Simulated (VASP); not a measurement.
# A VASP study of ZnS (Wurtzite-6H) (AM05): structure first, properties next, part 2 of 6

What structure does ZnS (Wurtzite-6H) take at this level, and what are its properties? The start is a cell from a database of measured crystal structures.

VASP 6.6.1, plane waves and PAW; the level of theory is named at each step.

So far, gap on the k-mesh (eV): step 2 (full relaxation (AM05)) 2.21.

The database entry behind the starting cell has ideal inner coordinates that were not refined, so it need not match the best structure at ambient conditions.

## (3) Second relaxation

Level of this step: AM05; plane waves and PAW (Zn, S) (VASP).

A relaxation keeps the plane waves of the cell it began with, so it is repeated from the new cell, on a basis made for it.

INCAR reads:

```
SYSTEM = ZnS
PREC = Accurate
ENCUT = 400
EDIFF = 1E-06
NELM = 100
ISMEAR = 0
SIGMA = 0.05
LREAL = .FALSE.
ALGO = Normal
GGA = AM
NBANDS = 66
LORBIT = 11
LWAVE = .FALSE.
LCHARG = .FALSE.
KPAR = 4
NCORE = 2
IBRION = 2
NSW = 60
ISIF = 3
EDIFFG = -0.01
```

POSCAR reads:

```
ZnS
1.0
    3.7959909386      0.0000000000      0.0000000000
   -1.8979954693      3.2874245853      0.0000000000
    0.0000000000      0.0000000000     18.6128496718
Zn S
6 6
Direct
    0.0000000000      0.0000000000      0.9999934030
    0.0000000000      0.0000000000      0.4999934030
    0.3333333333      0.6666666667      0.1667599821
    0.6666666667      0.3333333333      0.6667599821
    0.6666666667      0.3333333333      0.3333164738
    0.3333333333      0.6666666667      0.8333164738
    0.0000000000      0.0000000000      0.1251289240
    0.0000000000      0.0000000000      0.6251289240
    0.3333333333      0.6666666667      0.2916313528
    0.6666666667      0.3333333333      0.7916313528
    0.6666666667      0.3333333333      0.4581698643
    0.3333333333      0.6666666667      0.9581698643
```

KPOINTS reads:

```
Automatic mesh
0
Gamma
6 6 1
0 0 0
```

Potentials, in the order of the species: Zn and S (PBE family, release 64).

On the command line:

```bash
> mpirun -np 8 vasp_std
```

Output:

```text
[banner, memory and clock lines left out]
running    8 mpi-ranks, on    1 nodes
 distrk:  each k-point on    2 cores,    4 groups
 distr:  one band on    2 cores,    1 groups

 POSCAR found type information on POSCAR ZnS
 POSCAR found :  2 types and      12 ions
 [... a notice as in an earlier step ...]

 LDA part: xc-table for (Slater+PW92), standard interpolation
 POSCAR, INCAR and KPOINTS ok, starting setup
 FFT: planning ... GRIDC
 FFT: planning ... GRID_SOFT
 FFT: planning ... GRID
 WAVECAR not read
 entering main loop
       N       E                     dE             d eps       ncg     rms          rms(c)
DAV:   1     0.864427712916E+03    0.86443E+03   -0.42015E+04   924   0.167E+03
DAV:   2     0.883880432605E+02   -0.77604E+03   -0.74347E+03   924   0.415E+02
DAV:   3    -0.376381279750E+02   -0.12603E+03   -0.12361E+03  1010   0.157E+02
DAV:   4    -0.450731223436E+02   -0.74350E+01   -0.73947E+01  1086   0.392E+01
DAV:   5    -0.452025768913E+02   -0.12945E+00   -0.12928E+00  1088   0.529E+00    0.173E+01
DAV:   6    -0.427372469592E+02    0.24653E+01   -0.55578E+00  1320   0.449E+01    0.130E+01
DAV:   7    -0.429744810630E+02   -0.23723E+00   -0.79815E+00  1070   0.920E+00    0.432E+00
DAV:   8    -0.428254431173E+02    0.14904E+00   -0.47795E-01  1184   0.519E+00    0.157E+00
DAV:   9    -0.428055229162E+02    0.19920E-01   -0.21119E-01  1224   0.308E+00    0.434E-01
DAV:  10    -0.428053848583E+02    0.13806E-03   -0.91387E-03  1120   0.123E+00    0.351E-01
DAV:  11    -0.428057592547E+02   -0.37440E-03   -0.18826E-03  1232   0.356E-01    0.243E-01
DAV:  12    -0.428064925076E+02   -0.73325E-03   -0.12437E-03  1032   0.275E-01    0.128E-01
DAV:  13    -0.428063890319E+02    0.10348E-03   -0.42202E-04  1272   0.228E-01    0.341E-02
DAV:  14    -0.428064122331E+02   -0.23201E-04   -0.15796E-04   998   0.804E-02    0.131E-02
DAV:  15    -0.428064156438E+02   -0.34106E-05   -0.27930E-05  1088   0.520E-02    0.155E-02
DAV:  16    -0.428064159335E+02   -0.28971E-06   -0.45793E-06   870   0.151E-02
   1 F= -.42806416E+02 E0= -.42806416E+02  d E =-.428064E+02
 curvature:   0.00 expect dE= 0.000E+00 dE for cont linesearch  0.000E+00
 trial: gam= 0.00000 g(F)=  0.137E-04 g(S)=  0.644E-05 ort = 0.000E+00 (trialstep = 0.100E+01)
 search vector abs. value=  0.202E-04
 reached required accuracy - stopping structural energy minimisation
```

Elapsed: 23 s, on 8 MPI ranks of Intel Xeon Platinum 8259CL at 2.50GHz (Skylake/Cascade Lake), shared host; peak memory 1.8 GiB.

From OUTCAR (step 3):

```text
  LATTYP: Found a hexagonal cell.
 ALAT       =     3.7959909386
 C/A-ratio  =     4.9032913863

 Found      7 irreducible k-points:

   ENCUT  =  400.0 eV  29.40 Ry    5.42 a.u.   6.19  6.19 30.35*2*pi/ulx,y,z

   NELECT =     108.0000    total number of electrons

 E-fermi :   2.5389

 k-point     1 :       0.0000    0.0000    0.0000
  band No.  band energies     occupation
    ...
     50       2.0085      2.00000
     51       2.0085      2.00000
     52       2.2343      2.00000
     53       2.2595      2.00000
     54       2.2595      2.00000
     55       4.4648      0.00000
     56       5.4684      0.00000
     57       5.5382      0.00000
     58       5.5857      0.00000
     59       5.6623      0.00000
    ...

 k-point     2 :       0.1667    0.0000    0.0000
  band No.  band energies     occupation
    ...
     50       1.3833      2.00000
     51       1.7181      2.00000
     52       1.7235      2.00000
     53       1.9973      2.00000
     54       2.0297      2.00000
     55       5.5748      0.00000
     56       6.2581      0.00000
     57       6.4300      0.00000
     58       6.4796      0.00000
     59       6.5329      0.00000
    ...

  Total        0.0138730      0.0138730      0.0348905      0.0000000      0.0000000      0.0000000
  in kB        0.0956945      0.0956945      0.2406714      0.0000000      0.0000000      0.0000000
  external PRESSURE =       0.1440201 kB  Pullay stress =       0.0000000 kB

  energy-cutoff  :      400.00
  volume of cell :      232.27
      direct lattice vectors                 reciprocal lattice vectors
     3.795990939  0.000000000  0.000000000     0.263435824  0.152094744  0.000000000
    -1.897995469  3.287424585  0.000000000     0.000000000  0.304189488  0.000000000
     0.000000000  0.000000000 18.612849672     0.000000000  0.000000000  0.053726324

 POSITION                                       TOTAL-FORCE (eV/Angst)
 -----------------------------------------------------------------------------------
      0.00000      0.00000     18.61273         0.000000     -0.000000      0.004139
      0.00000      0.00000      9.30630         0.000000     -0.000000      0.004139
     -0.00000      2.19162      3.10388         0.000000     -0.000000      0.003718
      1.89800      1.09581     12.41030        -0.000000     -0.000000      0.003718
      1.89800      1.09581      6.20397        -0.000000      0.000000     -0.008851
     -0.00000      2.19162     15.51039         0.000000     -0.000000     -0.008851
      0.00000      0.00000      2.32901         0.000000     -0.000000     -0.004174
      0.00000      0.00000     11.63543        -0.000000      0.000000     -0.004174
     -0.00000      2.19162      5.42809         0.000000     -0.000000      0.003669
      1.89800      1.09581     14.73452         0.000000     -0.000000      0.003669
      1.89800      1.09581      8.52785         0.000000     -0.000000      0.001500
     -0.00000      2.19162     17.83427         0.000000     -0.000000      0.001500
 -----------------------------------------------------------------------------------
    total drift:                               -0.000002     -0.000004      0.001196

  FREE ENERGIE OF THE ION-ELECTRON SYSTEM (eV)
  ---------------------------------------------------
  free  energy   TOTEN  =       -42.8064159335 eV

  energy  without entropy=      -42.8064159335  energy(sigma->0) =      -42.80641593

 total charge
# of ion       s       p       d       tot
------------------------------------------
    1        0.529   0.497   9.802  10.828
    2        0.529   0.497   9.802  10.828
    3        0.529   0.499   9.802  10.830
    4        0.529   0.499   9.802  10.830
    5        0.530   0.499   9.802  10.831
    6        0.530   0.499   9.802  10.831
    7        1.306   2.427   0.000   3.733
    8        1.306   2.427   0.000   3.733
    9        1.306   2.427   0.000   3.732
   10        1.306   2.427   0.000   3.732
   11        1.305   2.427   0.000   3.733
   12        1.305   2.427   0.000   3.733
--------------------------------------------------
tot         11.010  17.554  58.813  87.376

[... 5 parts as in an earlier step ...]

[... 7 further parts left out ...]
```

Little changed from the start: no atom moved by 0.005 Å and no cell edge by 0.1 %.

Numbers from this step:

| Quantity | Value |
| --- | --- |
| Fermi energy | 2.539 eV |
| pressure | 0.01440 GPa |
| SCF cycles over all ionic steps | 16 |

It ends with a largest force of 0.009 eV/Å and a pressure of 0.01 GPa. The volume moved by under 0.01 %: the run met its threshold at the first step.

## (4) Single point with fields (AM05)

The relaxed cell gets a fresh self-consistent run, on a basis set for its own volume, to fix the density and to check the remaining stress.

INCAR, as its differences from that of step 3:

```diff
@@ -13,8 +13,6 @@
 LWAVE = .FALSE.
-LCHARG = .FALSE.
-KPAR = 4
+LCHARG = .TRUE.
 NCORE = 2
-IBRION = 2
-NSW = 60
-ISIF = 3
-EDIFFG = -0.01
+ISIF = 2
+LELF = .TRUE.
+LVHAR = .TRUE.
```

POSCAR is that of step 3.

KPOINTS is that of step 3.

On the command line:

```bash
> mpirun -np 8 vasp_std
```

Output:

```text
[banner, memory and clock lines left out]
running    8 mpi-ranks, on    1 nodes
 distrk:  each k-point on    8 cores,    1 groups
 distr:  one band on    2 cores,    4 groups

 POSCAR found type information on POSCAR ZnS
 POSCAR found :  2 types and      12 ions
 [... a notice as in an earlier step ...]

 LDA part: xc-table for (Slater+PW92), standard interpolation
|                                                                             |
|           W    W    AA    RRRRR   N    N  II  N    N   GGGG   !!!           |
|           W    W   A  A   R    R  NN   N  II  NN   N  G    G  !!!           |
|           W    W  A    A  R    R  N N  N  II  N N  N  G       !!!           |
|           W WW W  AAAAAA  RRRRR   N  N N  II  N  N N  G  GGG   !            |
|           WW  WW  A    A  R   R   N   NN  II  N   NN  G    G                |
|           W    W  A    A  R    R  N    N  II  N    N   GGGG   !!!           |
|                                                                             |
|     The number of bands has been changed from the values supplied in        |
|     The orbitals not found in the WAVECAR file will be initialized with     |
|     random numbers, which is usually adequate. For correlated               |
|     calculations, however, you should redo the groundstate calculation.     |
|     I found NBANDS = 66. Now, NBANDS = 68.                                  |
|                                                                             |

 POSCAR, INCAR and KPOINTS ok, starting setup
 FFT: planning ... GRIDC
 FFT: planning ... GRID_SOFT
 FFT: planning ... GRID
 WAVECAR not read
 entering main loop
       N       E                     dE             d eps       ncg     rms          rms(c)
DAV:   1     0.861527556023E+03    0.86153E+03   -0.41535E+04   952   0.162E+03
DAV:   2     0.879580091936E+02   -0.77357E+03   -0.73659E+03   952   0.407E+02
DAV:   3    -0.375577348589E+02   -0.12552E+03   -0.12275E+03  1052   0.153E+02
DAV:   4    -0.450568762079E+02   -0.74991E+01   -0.74514E+01  1116   0.384E+01
DAV:   5    -0.452026592990E+02   -0.14578E+00   -0.14565E+00  1144   0.541E+00    0.173E+01
DAV:   6    -0.427538475044E+02    0.24488E+01   -0.54176E+00  1372   0.436E+01    0.130E+01
DAV:   7    -0.429543164825E+02   -0.20047E+00   -0.73169E+00  1080   0.879E+00    0.428E+00
DAV:   8    -0.428240303793E+02    0.13029E+00   -0.39071E-01  1188   0.440E+00    0.153E+00
DAV:   9    -0.428052924675E+02    0.18738E-01   -0.18518E-01  1256   0.278E+00    0.421E-01
DAV:  10    -0.428054390502E+02   -0.14658E-03   -0.84745E-03  1152   0.125E+00    0.327E-01
DAV:  11    -0.428058363412E+02   -0.39729E-03   -0.16263E-03  1296   0.400E-01    0.196E-01
DAV:  12    -0.428064101045E+02   -0.57376E-03   -0.96531E-04  1008   0.197E-01    0.945E-02
DAV:  13    -0.428063911529E+02    0.18952E-04   -0.15537E-04  1248   0.116E-01    0.191E-02
DAV:  14    -0.428064116060E+02   -0.20453E-04   -0.57943E-05  1024   0.597E-02    0.974E-03
DAV:  15    -0.428064161957E+02   -0.45897E-05   -0.11730E-05  1104   0.297E-02    0.855E-03
DAV:  16    -0.428064160552E+02    0.14052E-06   -0.15383E-06   704   0.143E-02
   1 F= -.42806416E+02 E0= -.42806416E+02  d E =-.113775E-16
```

Wall time 19 s (8 MPI ranks); peak memory 1.1 GiB.

Parts of OUTCAR (step 4):

```text
 Found      7 irreducible k-points:

   k-points           NKPTS =      7   k-points in BZ     NKDIM =      7   number of bands    NBANDS=     68

   NELECT =     108.0000    total number of electrons

 E-fermi :   2.5447

 k-point     1 :       0.0000    0.0000    0.0000
  band No.  band energies     occupation
    ...
     50       2.0084      2.00000
     51       2.0084      2.00000
     52       2.2342      2.00000
     53       2.2594      2.00000
     54       2.2594      2.00000
     55       4.4648      0.00000
     56       5.4684      0.00000
     57       5.5382      0.00000
     58       5.5856      0.00000
     59       5.6622      0.00000
    ...

 k-point     2 :       0.1667    0.0000    0.0000
  band No.  band energies     occupation
    ...
     50       1.3832      2.00000
     51       1.7181      2.00000
     52       1.7234      2.00000
     53       1.9972      2.00000
     54       2.0296      2.00000
     55       5.5748      0.00000
     56       6.2581      0.00000
     57       6.4300      0.00000
     58       6.4796      0.00000
     59       6.5329      0.00000
    ...

  Total        0.0016610      0.0016610      0.0225742      0.0000000     -0.0000000      0.0000000
  in kB        0.0114577      0.0114577      0.1557145      0.0000000     -0.0000000      0.0000000
  external PRESSURE =       0.0595433 kB  Pullay stress =       0.0000000 kB

 POSITION                                       TOTAL-FORCE (eV/Angst)
 -----------------------------------------------------------------------------------
      0.00000      0.00000     18.61273         0.000000      0.000000      0.004119
      0.00000      0.00000      9.30630         0.000000      0.000000      0.004119
     -0.00000      2.19162      3.10388        -0.000000      0.000000      0.003746
      1.89800      1.09581     12.41030         0.000000     -0.000000      0.003746
      1.89800      1.09581      6.20397         0.000000     -0.000000     -0.008851
     -0.00000      2.19162     15.51039        -0.000000      0.000000     -0.008851
      0.00000      0.00000      2.32901        -0.000000      0.000000     -0.004093
      0.00000      0.00000     11.63543         0.000000      0.000000     -0.004093
     -0.00000      2.19162      5.42809         0.000000      0.000000      0.003634
      1.89800      1.09581     14.73452         0.000000      0.000000      0.003634
      1.89800      1.09581      8.52785         0.000000     -0.000000      0.001445
     -0.00000      2.19162     17.83427         0.000000      0.000000      0.001445
 -----------------------------------------------------------------------------------
    total drift:                               -0.000002     -0.000004      0.001212

  FREE ENERGIE OF THE ION-ELECTRON SYSTEM (eV)
  ---------------------------------------------------
  free  energy   TOTEN  =       -42.8064160552 eV

  energy  without entropy=      -42.8064160552  energy(sigma->0) =      -42.80641606

 total charge
# of ion       s       p       d       tot
------------------------------------------
    1        0.529   0.497   9.802  10.828
    2        0.529   0.497   9.802  10.828
    3        0.529   0.499   9.802  10.830
    4        0.529   0.499   9.802  10.830
    5        0.530   0.499   9.802  10.831
    6        0.530   0.499   9.802  10.831
    7        1.306   2.428   0.000   3.733
    8        1.306   2.428   0.000   3.733
    9        1.306   2.427   0.000   3.732
   10        1.306   2.427   0.000   3.732
   11        1.305   2.427   0.000   3.733
   12        1.305   2.427   0.000   3.733
--------------------------------------------------
tot         11.010  17.554  58.813  87.377

[... 8 parts as in an earlier step ...]

[... 5 further parts left out ...]
```

This step gave:

| Property | Result |
| --- | --- |
| SCF cycles | 16 |
| bands | 68 |
| Fermi energy | 2.545 eV |
| pressure | 0.005954 GPa |

Valence electrons inside each PAW sphere by angular momentum. Sphere charges, by row:

```
atom  s (e)  p (e)  d (e)  tot (e)
 Zn1  0.529  0.497  9.802    10.83
 Zn2  0.529  0.497  9.802    10.83
 Zn3  0.529  0.499  9.802    10.83
 Zn4  0.529  0.499  9.802    10.83
 Zn5   0.53  0.499  9.802    10.83
 Zn6   0.53  0.499  9.802    10.83
  S7  1.306  2.428      0    3.733
  S8  1.306  2.428      0    3.733
  S9  1.306  2.427      0    3.732
 S10  1.306  2.427      0    3.732
 S11  1.305  2.427      0    3.733
 S12  1.305  2.427      0    3.733
```

Valence density in the ac plane at fractional y = 0.000, with atoms of Zn and S within 0.2 Å of it. It is the smooth field of the valence electrons, not physical close to the nuclei.

Ten steps, logarithmic in the rise over the least value, from '0' (0 e/Å³) to '9' (12 e/Å³), each cell a mean:
```
88532222222368
11111122211111
00000011100000
00001122211000
00012233321100
00001222211000
00000011100000
33221111111223
34443211123444
44432100012344
43211000001233
99632111112479
88532222222368
11111122211111
00000011100000
00001122211000
00012233321100
00001222211000
00000011100000
33221111111223
34443211123444
44432100012344
43211000001233
99632111112479
```
Columns run along a (3.8 Å), rows up along c (18.6 Å). Atoms in or near the plane, at fractional coordinates: Zn at (0.00, 0.00), Zn at (0.00, 0.50), S at (0.00, 0.13), S at (0.00, 0.63).

Electrostatic potential energy in the ac plane at fractional y = 0.000, with atoms of Zn and S within 0.2 Å of it. With pseudopotentials it is smooth inside the atoms' cores, unlike the true potential.

Ten even steps from '_' (-53 eV) to '@' (5 eV), each cell a mean:
```
######%%@@@@@@@@@@@@@@%%####
@@@@@@@@@@@@@@@@@@@@@@@@@@@@
@@@@@@@@@@@@@@@@@@@@@@@@@@@@
@@@@@@@@@@@@@@@@@@@@@@@@@@@@
@@@@@@@@@@@@%%%%%%@@@@@@@@@@
@@@@@@@@@@@@@@@@@@@@@@@@@@@@
@@@@@@@@@@@@@@@@@@@@@@@@@@@@
%%%%@@@@@@@@@@@@@@@@@@@@%%%%
____::##@@@@@@@@@@@@%%**..__
..::==%%@@@@@@@@@@@@@@##--..
%%%%%%@@@@@@@@@@@@@@@@@@%%%%
######%%@@@@@@@@@@@@%%######
######%%@@@@@@@@@@@@@@%%####
@@@@@@@@@@@@@@@@@@@@@@@@@@@@
@@@@@@@@@@@@@@@@@@@@@@@@@@@@
@@@@@@@@@@@@@@@@@@@@@@@@@@@@
@@@@@@@@@@@@%%%%%%@@@@@@@@@@
@@@@@@@@@@@@@@@@@@@@@@@@@@@@
@@@@@@@@@@@@@@@@@@@@@@@@@@@@
%%%%@@@@@@@@@@@@@@@@@@@@%%%%
____::##@@@@@@@@@@@@%%**..__
..::==%%@@@@@@@@@@@@@@##--..
%%%%%%@@@@@@@@@@@@@@@@@@%%%%
######%%@@@@@@@@@@@@%%######
```
Columns run along a (3.8 Å; values clipped at the 3rd and 97th percentile), rows up along c (18.6 Å). Atoms in or near the plane, at fractional coordinates: Zn at (0.00, 0.00), Zn at (0.00, 0.50), S at (0.00, 0.13), S at (0.00, 0.63).

ELF in the ac plane at fractional y = 0.000, with atoms of Zn and S within 0.2 Å of it. It is the smooth field of the valence electrons, not physical close to the nuclei.

Ten even steps from '0' (0.01) to '9' (0.85), each cell a mean:
```
01124788763210
11124677654211
00001122211000
00012222222100
00135677664200
00024677753100
00001122211000
77753211124677
57998421258997
88997310147998
55432100012455
00122233322210
01124788763210
11124677654211
00001122211000
00012222222100
00135677664200
00024677753100
00001122211000
77753211124677
57998421258997
88997310147998
55432100012455
00122233322210
```
Columns run along a (3.8 Å), rows up along c (18.6 Å). Atoms in or near the plane, at fractional coordinates: Zn at (0.00, 0.00), Zn at (0.00, 0.50), S at (0.00, 0.13), S at (0.00, 0.63).

In this run the pressure is 0.01 GPa, small enough to go on.

(Continued in part 3 of 6.)

[Lines on the potential files, build, host, timing and source positions are cut from VASP's logs without a mark.]

[Logs are printed without paths, hosts, clocks, repeated set-up lines and the standing remarks that a program may print on its own settings, such as how far it seeks lower states.]

[Hosts, paths, dates, database ids (printed as entryN), source tags and the programs' standing remarks are cut or masked in the printed files.]

[A measured line is paired with the nearest computed mode of its activity, which favours agreement.]

[In band tables of VASP the shares of atoms and orbitals are scaled to a sum of 1 inside the atoms' spheres.]
